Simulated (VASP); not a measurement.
# HRh4C in VASP: notebook

Runs on HRh4C. Level: PBEsol. Tasks: single point.

Everything below comes from runs of VASP 6.6.1. Logs are shortened: lines on timing, memory, paths and dates and some standing lists are left out, and cuts for length are marked.

## (1) The cell of the first run

The cell holds a slab with vacuum, 6 atoms: a = 2.673 Å, b = 2.673 Å, c = 26.647 Å, α = 90.00°, β = 90.00°, γ = 120.00°.

## (2) Single point, PBEsol

The input, INCAR:

```
SYSTEM = HRh4C
PREC = Accurate ; ENCUT = 520
EDIFF = 1E-6 ; ISMEAR = 0
SIGMA = 0.1 ; LREAL = .FALSE.
LASPH = .TRUE. ; NELM = 100
ALGO = Normal ; ISIF = 2
LWAVE = .FALSE. ; LCHARG = .FALSE.
LDIPOL = .TRUE. ; IDIPOL = 3
DIPOL = 0.5 0.5 0.513 ; GGA = PS
NBANDS = 42
```

The input, KPOINTS:

```
regular mesh
0
G
  12 12 1
  0 0 0
```

The input, POSCAR:

```
HRh4C
1.0
    2.6728587958      0.0000000000      0.0000000000
   -1.3364293979      2.3147636179      0.0000000000
    0.0000000000      0.0000000000     26.6471402043
Rh C H
4 1 1
Direct
    0.6666666667      0.3333333333      0.3189835733
    0.3333333333      0.6666666667      0.4008827959
    0.0000000000      0.0000000000      0.4815959979
    0.6666666667      0.3333333333      0.5681750872
    0.6666666667      0.3333333333      0.6343279450
    0.6666666667      0.3333333333      0.6756371996
```

Potentials or basis: VASP PAW PBE potentials, release 64 (Rh_pv, C, H).

Run with:

```
$ cat potpaw_PBE.64/Rh_pv/POTCAR potpaw_PBE.64/C/POTCAR potpaw_PBE.64/H/POTCAR > POTCAR
$ mpirun -np 1 vasp_std > vasp.out
```

OUTCAR:

```text
SYSTEM = HRh4C
   PREC = Accurate
   ENCUT = 520
   EDIFF = 1E-6
   ISMEAR = 0
   LREAL = .FALSE.
   LASPH = .TRUE.
   NELM = 100
   ISIF = 2
   GGA = PS

 ion  position               nearest neighbor table
   1  0.667  0.333  0.319-   2 2.67   2 2.67   2 2.67
   2  0.333  0.667  0.401-   3 2.65   3 2.65   3 2.65   1 2.67   1 2.67   1 2.67
   3  0.000  0.000  0.482-   2 2.65   2 2.65   2 2.65   4 2.78   4 2.78   4 2.78
   4  0.667  0.333  0.568-   5 1.76   3 2.78   3 2.78   3 2.78
   5  0.667  0.333  0.634-   6 1.10   4 1.76
   6  0.667  0.333  0.676-   5 1.10

  LATTYP: Found a hexagonal cell.
 ALAT       =     2.6728587958
 C/A-ratio  =     9.9695278502

  Lattice vectors:

 A1 = (   2.6728587958,   0.0000000000,   0.0000000000)
 A2 = (  -1.3364293979,   2.3147636179,   0.0000000000)
 A3 = (   0.0000000000,   0.0000000000,  26.6471402043)

Analysis of symmetry for initial positions (statically):
=====================================================================
 Subroutine PRICEL returns:
 Original cell was already a primitive cell.

 Routine SETGRP: Setting up the symmetry group for a
 hexagonal supercell.

 Subroutine GETGRP returns: Found  6 space group operations
 (whereof  6 operations were pure point group operations)
 out of a pool of 24 trial point group operations.

The static configuration has the point symmetry C_3v.

Analysis of symmetry for dynamics (positions and initial velocities):
=====================================================================
 Subroutine PRICEL returns:
 Original cell was already a primitive cell.

 Routine SETGRP: Setting up the symmetry group for a
 hexagonal supercell.

 Subroutine GETGRP returns: Found  6 space group operations
 (whereof  6 operations were pure point group operations)
 out of a pool of 24 trial point group operations.

The dynamic configuration has the point symmetry C_3v.

 Subroutine INISYM returns: Found  6 space group operations
 (whereof  6 operations are pure point group operations),
 and found     1 'primitive' translations

----------------------------------------------------------------------------------------

                                     Primitive cell

  volume of cell :     164.8668

  direct lattice vectors                    reciprocal lattice vectors
     2.672858796  0.000000000  0.000000000     0.374131249  0.216004777  0.000000000
    -1.336429398  2.314763618  0.000000000     0.000000000  0.432009555  0.000000000
     0.000000000  0.000000000 26.647140204     0.000000000  0.000000000  0.037527479

  length of vectors
     2.672858796  2.672858796 26.647140204     0.432009555  0.432009555  0.037527479

  position of ions in fractional coordinates (direct lattice)
     0.666666667  0.333333333  0.318983573
     0.333333333  0.666666667  0.400882796
     0.000000000  0.000000000  0.481595998
     0.666666667  0.333333333  0.568175087
     0.666666667  0.333333333  0.634327945
     0.666666667  0.333333333  0.675637200

  ion indices of the primitive-cell ions
   primitive index   ion index
                 1           1
                 2           2
                 3           3
                 4           4
                 5           5
                 6           6

----------------------------------------------------------------------------------------

 KPOINTS: regular mesh

Automatic generation of k-mesh.
 Grid dimensions read from file:
 generate k-points for:   12   12    1

 Generating k-lattice:

  Cartesian coordinates                     Fractional coordinates (reciprocal lattice)
     0.031177604  0.018000398  0.000000000     0.083333333 -0.000000000  0.000000000
     0.000000000  0.036000796  0.000000000     0.000000000  0.083333333  0.000000000
     0.000000000  0.000000000  0.037527479     0.000000000  0.000000000  1.000000000

  Length of vectors
     0.036000796  0.036000796  0.037527479

  Shift w.r.t. Gamma in fractional coordinates (k-lattice)
     0.000000000  0.000000000  0.000000000

 Subroutine IBZKPT returns following result:
 ===========================================

 Found     19 irreducible k-points:

 Following reciprocal coordinates:
            Coordinates               Weight
  0.000000  0.000000  0.000000      1.000000
  0.083333  0.000000  0.000000      6.000000
  0.166667  0.000000  0.000000      6.000000
  0.250000  0.000000  0.000000      6.000000
  0.333333  0.000000  0.000000      6.000000
  0.416667  0.000000  0.000000      6.000000
[... 11 lines left out ...]
  0.333333  0.250000  0.000000     12.000000
  0.333333  0.333333  0.000000      2.000000
   k-points           NKPTS =     19   k-points in BZ     NKDIM =     19   number of bands    NBANDS=     42
   number of dos      NEDOS =    301   number of ions     NIONS =      6
   total plane-waves  NPLWV =  80000
   dimension x,y,z NGX =    20 NGY =   20 NGZ =  200
   dimension x,y,z NGXF=    40 NGYF=   40 NGZF=  400
   ions per type =               4   1   1
   NGX,Y,Z   is equivalent  to a cutoff of  12.44, 12.44, 12.48 a.u.
   NGXF,Y,Z  is equivalent  to a cutoff of  24.88, 24.88, 24.96 a.u.
 SYSTEM =  HRh4C
   PREC   = accura    normal or accurate (medium, high low for compatibility)
   ISTART =      0    job   : 0-new  1-cont  2-samecut
   ICHARG =      2    charge: 1-file 2-atom 10-const
   ISPIN  =      1    spin polarized calculation?
   LNONCOLLINEAR =      F non collinear calculations
   LSORBIT =      F    spin-orbit coupling
   LASPH  =      T    aspherical Exc in radial PAW
   ENCUT  =  520.0 eV  38.22 Ry    6.18 a.u.   4.97  4.97 49.55*2*pi/ulx,y,z
   NELM   =    100;   NELMIN=  2; NELMDL= -5     # of ELM steps
   EDIFF  = 0.1E-05   stopping-criterion for ELM
   LREAL  =      F    real-space projection
   EDIFFG = 0.1E-04   stopping-criterion for IOM
   NSW    =      0    number of steps for IOM
   IBRION =     -1    ionic relax: 0-MD 1-quasi-New 2-CG
   NFREE  =      0    steps in history (QN), initial steepest desc. (CG)
   ISIF   =      2    stress and relaxation
   ISYM   =      2    0-nonsym 1-usesym 2-fastsym
   POTIM  = 0.5000    time-step for ionic-motion
   TEBEG  =    0.0;   TEEND  =   0.0 temperature during run
   PSTRESS=    0.0 pullay stress
   NELECT =      65.0000    total number of electrons
   NUPDOWN=      -1.0000    fix difference up-down
   EMIN   =  10.00;   EMAX   =-10.00  energy-range for DOS
   EFERMI =   0.00;   METHOD = LEGACY
   ISMEAR =     0;   SIGMA  =   0.10  broadening in eV -4-tet -1-fermi 0-gaus
   EFERMI_NEDOS =   21; number of points for ismear=-14 and -15
   IALGO  =     38    algorithm
   IMIX   =      4    mixing-type and parameters
     AMIX     =   0.40;   BMIX     =  1.00
     AMIX_MAG =   1.60;   BMIX_MAG =  1.00
  volume/ion in A,a.u.               =      27.48       185.43
  Fermi-wavevector in a.u.,A,eV,Ry     =   1.200425  2.268473 19.606254  1.441019
  Thomas-Fermi vector in A             =   2.336261
   LORBIT       =      0    0 simple, 1 ext, 2 COOP (PROOUT), +10 PAW based schemes
   GGA     = PS    functional components
   LHFCALC =     F    Hartree Fock is set to
   AEXX    =    0.0000 exact exchange contribution
   IVDW    =     0    specifies the selected vdW correction
   LEPSILON=     F    determine dielectric tensor
   LRPA    =     F    only Hartree local field effects (RPA)
 non-spin polarized calculation
 Gauss-broadening in eV      SIGMA  =   0.10
  energy-cutoff  :      520.00
  volume of cell :      164.87
 maximum number of plane-waves:      4509
 NGX is ok and might be reduce to    20
   NGX =  9   NGY =  9   NGZ = 99

 dipolmoment           0.000000      0.000000      0.001910 electrons x Angstroem

 number of electron      65.0000006 magnetization

 dipolmoment           0.000000      0.000000     -0.097205 electrons x Angstroem

 Free energy of the ion-electron system (eV)
  ---------------------------------------------------
  ext. energy  EPLUGINS =         0.00000000
  ---------------------------------------------------
  free energy    TOTEN  =       -41.53881433 eV

  energy without entropy =      -41.51430161  energy(sigma->0) =      -41.52655797

 E-fermi :   2.0650     XC(G=0):  -6.2089

 val. band max:        2.0586118215   @ k =   0.3333   0.3333   0.0000
 cond. band min:       2.1046012166   @ k =   0.2500   0.0833   0.0000
 fundamental gap:      0.0459893951
 Fermi energy:         2.0649693554

 k-point     1 :       0.0000    0.0000    0.0000
  band No.  band energies     occupation
      1     -45.5619      2.00000
      2     -44.9250      2.00000
      3     -44.5240      2.00000
      4     -44.5240      2.00000
      5     -44.4499      2.00000
      6     -44.4328      2.00000
[... 34 lines left out ...]
     41       5.7454      0.00000
     42       5.7454      0.00000

 k-point     2 :       0.0833    0.0000    0.0000
  band No.  band energies     occupation
      1     -45.5555      2.00000
      2     -44.9149      2.00000
      3     -44.5667      2.00000
      4     -44.5338      2.00000
      5     -44.4984      2.00000
      6     -44.4431      2.00000
[... 34 lines left out ...]
     41       5.2918      0.00000
     42       5.6506      0.00000

 k-point     3 :       0.1667    0.0000    0.0000
  band No.  band energies     occupation
      1     -45.5380      2.00000
      2     -44.8889      2.00000
      3     -44.6782      2.00000
      4     -44.6121      2.00000
      5     -44.5604      2.00000
      6     -44.4714      2.00000
[... 672 lines left out ...]
      4     -44.8543      2.00000
      5     -44.8086      2.00000
      6     -44.7786      2.00000
[... 34 lines left out ...]
     41       9.8961      0.00000
     42      10.9048      0.00000

 k-point    19 :       0.3333    0.3333    0.0000
  band No.  band energies     occupation
      1     -45.4562      2.00000
      2     -44.9546      2.00000
      3     -44.9423      2.00000
      4     -44.8824      2.00000
      5     -44.8761      2.00000
      6     -44.7894      2.00000
[... 34 lines left out ...]
     41      10.0357      0.00000
     42      10.8011      0.00000

------------------------ aborting loop because EDIFF is reached ----------------------------------------

 vacuum level on the upper side and lower side of the slab       (xc-potential included)        -1.604         1.176

  FORCE on cell =-STRESS in cart. coord.  units (eV):
  Direction    XX          YY          ZZ          XY          YZ          ZX
  --------------------------------------------------------------------------------------
  -------------------------------------------------------------------------------------
  Total       -1.2301368     -1.2301368     -0.6830784      0.0000000     -0.0000000     -0.0000000
  in kB      -11.9544806    -11.9544806     -6.6381618      0.0000000     -0.0000000     -0.0000000
  external PRESSURE =     -10.1823744 kB  Pullay stress =       0.0000000 kB

 VOLUME and BASIS-vectors are now :
 -----------------------------------------------------------------------------
  energy-cutoff  :      520.00
  volume of cell :      164.87
      direct lattice vectors                 reciprocal lattice vectors
     2.672858796  0.000000000  0.000000000     0.374131249  0.216004777  0.000000000
    -1.336429398  2.314763618  0.000000000     0.000000000  0.432009555  0.000000000
     0.000000000  0.000000000 26.647140204     0.000000000  0.000000000  0.037527479

 POSITION                                       TOTAL-FORCE (eV/Angst)
 -----------------------------------------------------------------------------------
      1.33643      0.77159      8.50000         0.000000     -0.000000      0.387982
     -0.00000      1.54318     10.68238        -0.000000     -0.000000     -0.390021
      0.00000      0.00000     12.83316         0.000000      0.000000      0.002446
      1.33643      0.77159     15.14024         0.000000      0.000000     -0.103787
      1.33643      0.77159     16.90303        -0.000000      0.000000      0.080862
      1.33643      0.77159     18.00380         0.000000      0.000000      0.022519
 -----------------------------------------------------------------------------------
    total drift:                               -0.000001      0.000000      0.000597

  FREE ENERGIE OF THE ION-ELECTRON SYSTEM (eV)
  ---------------------------------------------------
  free  energy   TOTEN  =       -41.5388143255 eV

  energy  without entropy=      -41.5143016065  energy(sigma->0) =      -41.52655797

 vacuum level on the upper side and lower side of the slab         4.324         7.153
```

It took 5.5 min on 1 thread of Intel Xeon Platinum 8259CL at 2.50GHz (Skylake/Cascade Lake), shared host; peak memory 0.33 GiB.

Results:

```
Free energy   : -41.5388 eV
Largest force : 0.390 eV/Å
```

Forces in eV/Å, atoms in the order of the input:
```
Rh   0.000  0.000  0.388
Rh   0.000  0.000 -0.390
Rh   0.000  0.000  0.002
Rh   0.000  0.000 -0.104
C    0.000  0.000  0.081
H    0.000  0.000  0.023
```

Levels at points of the mesh, in eV from the Fermi level:
| k point | band 30 | band 31 | band 32 | band 33 | band 34 | band 35 | band 36 | band 37 |
| --- | --- | --- | --- | --- | --- | --- | --- | --- |
| (0.00, 0.00, 0.00) | -1.79 | -1.58 | -0.98 | -0.98 | -0.40 | -0.40 | 0.39 | 0.39 |
| (0.50, 0.00, 0.00) | 0.25 | 0.62 | 0.64 | 0.91 | 1.12 | 1.32 | 2.32 | 2.46 |

Caveat: the PAW data sets were made with another functional, which shifts forces and pressure a little.

[end of part 1 of 2]
